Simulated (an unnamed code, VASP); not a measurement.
# TaSe2 in two plane-wave programs, part 2 of 2

One calculation is typed for both programs; each brings its own data sets and cutoff. How far apart do they land?

VASP 6.6.1 and the unnamed code.

So far: Starting point; the unnamed code: band structure, LDA.

**3. VASP: band structure, LDA**

Level of this step: LDA; plane waves and PAW (Se, Ta) (VASP).

The same cell, functional (in two slightly different forms), mesh and smearing now go to VASP, with its own data sets and cutoff.

Lines of VASP's logs that name or quote its potential files are left out.

Contents of INCAR:

```
SYSTEM = TaSe2
PREC = Normal
ENCUT = 300
EDIFF = 1E-06
NELM = 120
ISMEAR = 0
SIGMA = 0.05
LREAL = .FALSE.
ALGO = Fast
GGA = CA
NBANDS = 33
LORBIT = 11
LWAVE = .FALSE.
LCHARG = .TRUE.
IDIPOL = 3
LDIPOL = .TRUE.
DIPOL = 0.5 0.5 0.5
LVHAR = .TRUE.
LVACPOTAV = .TRUE.
LELF = .TRUE.
NEDOS = 1500
```

Contents of POSCAR:

```
TaSe2
1.0
    3.5098476790      0.0000000000      0.0000000000
   -1.7549238390      3.0396172530      0.0000000000
    0.0000000000      0.0000000000     24.8546169610
Se Ta
4 2
Direct
    0.3333333330      0.6666666670      0.6851169544
    0.6666666670      0.3333333330      0.5559015502
    0.3333333330      0.6666666670      0.4440984498
    0.6666666670      0.3333333330      0.3148830456
    0.0000000000      0.0000000000      0.6204085400
    0.0000000000      0.0000000000      0.3795914600
```

Contents of KPOINTS:

```
Automatic mesh
0
Gamma
9 9 1
0 0 0
```

Contents of KPOINTS_OPT:

```
Line mode
14
Line-mode
Reciprocal
  0.00000000   0.00000000   0.00000000 GAMMA
  0.50000000   0.00000000   0.00000000 M

  0.50000000   0.00000000   0.00000000 M
  0.33333333   0.33333333   0.00000000 K

  0.33333333   0.33333333   0.00000000 K
  0.00000000   0.00000000   0.00000000 GAMMA
```

PAW data sets: Se and Ta (LDA family, release 64).

Command:

```console
$ mpirun -np 2 vasp_std
```

Numbers of over 12 decimals in the logs are rounded to 6 here.

Log:

```text
[banner, memory and clock lines left out]
running    2 mpi-ranks, on    1 nodes
 distrk:  each k-point on    2 cores,    1 groups
 distr:  one band on    1 cores,    2 groups

 POSCAR found type information on POSCAR SeTa
 POSCAR found :  2 types and       6 ions
 LDA part: xc-table for (Slater(with rela. corr.)+CA(PZ))
 , standard interpolation
|                                                                             |
|           W    W    AA    RRRRR   N    N  II  N    N   GGGG   !!!           |
|           W    W   A  A   R    R  NN   N  II  NN   N  G    G  !!!           |
|           W    W  A    A  R    R  N N  N  II  N N  N  G       !!!           |
|           W WW W  AAAAAA  RRRRR   N  N N  II  N  N N  G  GGG   !            |
|           WW  WW  A    A  R   R   N   NN  II  N   NN  G    G                |
|           W    W  A    A  R    R  N    N  II  N    N   GGGG   !!!           |
|                                                                             |
|     The number of bands has been changed from the values supplied in        |
|     The orbitals not found in the WAVECAR file will be initialized with     |
|     random numbers, which is usually adequate. For correlated               |
|     calculations, however, you should redo the groundstate calculation.     |
|     I found NBANDS = 33. Now, NBANDS = 34.                                  |
|                                                                             |

 POSCAR, INCAR and KPOINTS ok, starting setup
 FFT: planning ... GRIDC
 FFT: planning ... GRID_SOFT
 FFT: planning ... GRID
 WAVECAR not read
 entering main loop
       N       E                     dE             d eps       ncg     rms          rms(c)
DAV:   1     0.141567054056E+03    0.14157E+03   -0.89614E+03   816   0.507E+02
DAV:   2    -0.327898436625E+02   -0.17436E+03   -0.16337E+03  1138   0.134E+02
DAV:   3    -0.491952341499E+02   -0.16405E+02   -0.16092E+02  1072   0.435E+01
DAV:   4    -0.495606125868E+02   -0.36538E+00   -0.36480E+00  1054   0.732E+00
DAV:   5    -0.495675256632E+02   -0.69131E-02   -0.69122E-02  1036   0.948E-01    0.224E+01
RMM:   6    -0.473702975819E+02    0.21972E+01   -0.36360E+00   876   0.525E+00    0.104E+01
RMM:   7    -0.470255572967E+02    0.34474E+00   -0.88799E-01   884   0.278E+00    0.328E+00
RMM:   8    -0.469856651793E+02    0.39892E-01   -0.24485E-01   984   0.159E+00    0.561E-01
RMM:   9    -0.469788502053E+02    0.68150E-02   -0.27839E-02   964   0.627E-01    0.242E-01
RMM:  10    -0.469783989451E+02    0.45126E-03   -0.54465E-03  1072   0.258E-01    0.116E-01
RMM:  11    -0.469787314252E+02   -0.33248E-03   -0.15948E-03  1058   0.131E-01    0.910E-02
RMM:  12    -0.469787744465E+02   -0.43021E-04   -0.29264E-04  1008   0.584E-02    0.153E-02
RMM:  13    -0.469789447321E+02   -0.17029E-03   -0.10819E-04  1106   0.313E-02    0.232E-02
RMM:  14    -0.469791062387E+02   -0.16151E-03   -0.42839E-05  1033   0.180E-02    0.953E-03
RMM:  15    -0.469792038148E+02   -0.97576E-04   -0.33558E-05  1063   0.150E-02    0.110E-02
RMM:  16    -0.469792402681E+02   -0.36453E-04   -0.10748E-05  1044   0.796E-03    0.468E-03
RMM:  17    -0.469792775352E+02   -0.37267E-04   -0.59619E-06   972   0.579E-03    0.430E-03
RMM:  18    -0.469792999418E+02   -0.22407E-04   -0.15012E-06   839   0.303E-03    0.281E-03
RMM:  19    -0.469793166917E+02   -0.16750E-04   -0.59750E-07   815   0.190E-03    0.255E-03
RMM:  20    -0.469793274896E+02   -0.10798E-04   -0.52870E-07   848   0.185E-03    0.394E-04
RMM:  21    -0.469793288583E+02   -0.13687E-05   -0.82822E-08   594   0.849E-04    0.400E-04
RMM:  22    -0.469793293257E+02   -0.46734E-06   -0.25720E-08   531   0.695E-04
|                                                                             |
|           W    W    AA    RRRRR   N    N  II  N    N   GGGG   !!!           |
|           W    W   A  A   R    R  NN   N  II  NN   N  G    G  !!!           |
|           W    W  A    A  R    R  N N  N  II  N N  N  G       !!!           |
|           W WW W  AAAAAA  RRRRR   N  N N  II  N  N N  G  GGG   !            |
|           WW  WW  A    A  R   R   N   NN  II  N   NN  G    G                |
|           W    W  A    A  R    R  N    N  II  N    N   GGGG   !!!           |
|                                                                             |
|     Did not find any points to average over, which means that no vacuum     |
|     field-free region was found. Please increase the size of  your cell     |
|     in the dimension of the dipole correction to obtain accurate            |
|     workfunction values.                                                    |
|                                                                             |

   1 F= -.46979329E+02 E0= -.46975520E+02  d E =-.761909E-02
 Start KPOINTS_OPT (optional k-point list driver)
k-point batch [1-12\42]
       N       E                     dE             ncg
DAV:   1    -0.562233656075E+02   -0.37543E+04      816
DAV:   2    -0.210093295159E+04   -0.20447E+04     1116
DAV:   3    -0.230379797323E+04   -0.20287E+03     1032
DAV:   4    -0.230849001485E+04   -0.46920E+01     1012
DAV:   5    -0.230860868983E+04   -0.11867E+00     1092
DAV:   6    -0.230861271998E+04   -0.40302E-02     1032
DAV:   7    -0.230861299340E+04   -0.27342E-03     1212
DAV:   8    -0.230861299603E+04   -0.26382E-05      890
DAV:   9    -0.230861299613E+04   -0.99668E-07      650
[...]
k-point batch [37-42\42]
       N       E                     dE             ncg
DAV:   1     0.403866582414E+04   -0.60792E+03      408
DAV:   2     0.301761462004E+04   -0.10211E+04      536
DAV:   3     0.291201391336E+04   -0.10560E+03      480
DAV:   4     0.290938534923E+04   -0.26286E+01      504
DAV:   5     0.290931096950E+04   -0.74380E-01      514
DAV:   6     0.290930742525E+04   -0.35443E-02      536
DAV:   7     0.290930721452E+04   -0.21073E-03      626
DAV:   8     0.290930721410E+04   -0.42574E-06      432
```

OUTCAR, selected parts (step 3):

```text
ion  position               nearest neighbor table
   1  0.333  0.667  0.685-   5 2.59   5 2.59   5 2.59
   2  0.667  0.333  0.556-   5 2.58   5 2.58   5 2.58
   3  0.333  0.667  0.444-   6 2.58   6 2.58   6 2.58
   4  0.667  0.333  0.315-   6 2.59   6 2.59   6 2.59
   5  0.000  0.000  0.620-   2 2.58   2 2.58   2 2.58   1 2.59   1 2.59   1 2.59
   6  0.000  0.000  0.380-   3 2.58   3 2.58   3 2.58   4 2.59   4 2.59   4 2.59

  LATTYP: Found a hexagonal cell.
 ALAT       =     3.5098476790
 C/A-ratio  =     7.0813947596

 Subroutine GETGRP returns: Found 12 space group operations
 (whereof 12 operations were pure point group operations)

The static configuration has the point symmetry D_3d.

 Found     12 irreducible k-points:

   k-points           NKPTS =     12   k-points in BZ     NKDIM =     12   number of bands    NBANDS=     34

   dimension x,y,z NGX =    16 NGY =   16 NGZ =  108
   dimension x,y,z NGXF=    32 NGYF=   32 NGZF=  216

   ENCUT  =  300.0 eV  22.05 Ry    4.70 a.u.   4.96  4.96 35.10*2*pi/ulx,y,z

   NELECT =      34.0000    total number of electrons

 k-points in reciprocal lattice and weights: Automatic mesh
   0.00000000  0.00000000  0.00000000       0.012
   0.11111111 -0.00000000  0.00000000       0.074
   0.22222222 -0.00000000  0.00000000       0.074
   0.33333333 -0.00000000  0.00000000       0.074
   0.44444444 -0.00000000  0.00000000       0.074
   0.11111111  0.11111111  0.00000000       0.074
   0.22222222  0.11111111  0.00000000       0.148
   0.33333333  0.11111111  0.00000000       0.148
   0.44444444  0.11111111  0.00000000       0.074
   0.22222222  0.22222222  0.00000000       0.074
   0.33333333  0.22222222  0.00000000       0.148
   0.33333333  0.33333333  0.00000000       0.025

 dipolmoment           0.000000      0.000000      0.000000 electrons x Angstroem

 average (electrostatic) potential at core
       1 -64.6779       2 -64.8017       3 -64.8017       4 -64.6779       5 -43.0762
       6 -43.0762

 E-fermi :  -0.1667

 k-point     1 :       0.0000    0.0000    0.0000
  band No.  band energies     occupation
    ...
     12      -1.6550      2.00000
     13      -0.4375      2.00000
     14      -0.4375      2.00000
     15      -0.2894      1.99948
     16      -0.2894      1.99948
     17      -0.1153      0.14584
     18      -0.1153      0.14583
     19      -0.0995      0.05723
     20      -0.0995      0.05723
     21      -0.0129      0.00001
    ...

 k-point     2 :       0.1111   -0.0000    0.0000
  band No.  band energies     occupation
    ...
     13      -1.7293      2.00000
     14      -1.4314      2.00000
     15      -1.1949      2.00000
     16      -1.0630      2.00000
     17      -0.1697      1.06613
     18      -0.0397      0.00033
     19       0.5945      0.00000
     20       0.6352      0.00000
     21       0.6870      0.00000
     22       1.1752      0.00000
    ...

 k-point     3 :       0.2222   -0.0000    0.0000
  band No.  band energies     occupation
    ...
     14      -1.7932      2.00000
     15      -1.6374      2.00000
     16      -1.5611      2.00000
     17      -0.5853      2.00000
     18      -0.4396      2.00000
     19       1.0288      0.00000
     20       1.2006      0.00000
     21       1.3087      0.00000
     22       1.5748      0.00000
     23       2.8090      0.00000
    ...

  Total       -4.0034872     -4.0034872     -0.2603328     -0.0000000      0.0000000      0.0000000
  in kB      -24.1899398    -24.1899398     -1.5729873     -0.0000000      0.0000000      0.0000000
  external PRESSURE =     -16.6509556 kB  Pullay stress =       0.0000000 kB

  energy-cutoff  :      300.00
  volume of cell :      265.16
      direct lattice vectors                 reciprocal lattice vectors
     3.509847679  0.000000000  0.000000000     0.284912649  0.164494395  0.000000000
    -1.754923839  3.039617253  0.000000000     0.000000000  0.328988789  0.000000000
     0.000000000  0.000000000 24.854616961     0.000000000  0.000000000  0.040233973

 POSITION                                       TOTAL-FORCE (eV/Angst)
 -----------------------------------------------------------------------------------
     -0.00000      2.02641     17.02832         0.000000      0.000000     -0.019517
      1.75492      1.01321     13.81672        -0.000000     -0.000000      0.017497
     -0.00000      2.02641     11.03790        -0.000000      0.000000     -0.017497
      1.75492      1.01321      7.82630        -0.000000      0.000000      0.019517
      0.00000      0.00000     15.42002         0.000000      0.000000     -0.007899
      0.00000      0.00000      9.43460         0.000000      0.000000      0.007899
 -----------------------------------------------------------------------------------
    total drift:                                0.000000      0.000000     -0.000000

  FREE ENERGIE OF THE ION-ELECTRON SYSTEM (eV)
  ---------------------------------------------------
  free  energy   TOTEN  =       -46.9793293257 eV

  energy  without entropy=      -46.9717102380  energy(sigma->0) =      -46.97551978

 vacuum level on the upper side and lower side of the slab         4.872         4.872

 total charge
# of ion       s       p       d       tot
------------------------------------------
    1        1.474   2.368   0.053   3.896
    2        1.475   2.363   0.058   3.895
    3        1.475   2.363   0.058   3.895
    4        1.474   2.368   0.053   3.896
    5        0.561   0.732   3.270   4.563
    6        0.561   0.732   3.270   4.563
--------------------------------------------------
tot          7.020  10.926   6.763  24.708

[... 3 further parts left out ...]
```

The DOS at the Fermi level is high for the number of transition-metal atoms. It is one value on this mesh and may be a narrow spike; if it stands, a magnetic instability is possible, which a run without spin can't show. The data set Ta keeps the semicore shell frozen, which is cheaper and a little less accurate.

**4. Comparison**

Known differences besides the potentials themselves: the two LDA forms differ slightly; the data sets hold 90 valence electrons in the unnamed code (default PAW (the set named soft_2) files) and 34 in VASP; the cutoff is 420 eV in the unnamed code and 300 eV in VASP (PREC = Normal); VASP's log shows a relativistic correction to its local exchange, the unnamed code's none. Total energies have different zeros and are not compared.

Both answers:

| quantity | unnamed code | VASP | difference |
| --- | --- | --- | --- |
| work function, lower of the two faces (eV) | 5.02 | 5.04 | -0.02 |
| work function, higher of the two faces (eV) | 5.02 | 5.04 | -0.02 |

At this near-relaxed geometry the largest component of a force difference is 22 meV/Å. Levels from 3 eV below to 2 eV above the Fermi level differ by 12 meV r.m.s. and 26 meV at most; each VASP level is matched to the nearest of the unnamed code, which flatters the figure a little. VASP's log warns that it found no field-free region in the vacuum, so its work functions are uncertain.

**5. Results**

| Property | Result |
| --- | --- |
| r.m.s. difference of levels near the Fermi level (band structure, LDA) | 12 meV |
| r.m.s. force difference (band structure, LDA) | 10 meV/Å |

The r.m.s. force difference is 10 meV/Å (band structure, LDA), within the 12 meV/Å picked in this series as the mark of a large difference. How closely two codes agree says nothing of how well the functional describes the real material.

[Lines on the potential files, build, host, timing and source positions are cut from VASP's logs without a mark.]

[Logs are printed without paths, hosts, clocks, repeated set-up lines and the standing remarks that a program may print on its own settings, such as how far it seeks lower states.]

[Hosts, paths, dates, database ids (printed as entryN), source tags and the programs' standing remarks are cut or masked in the printed files.]
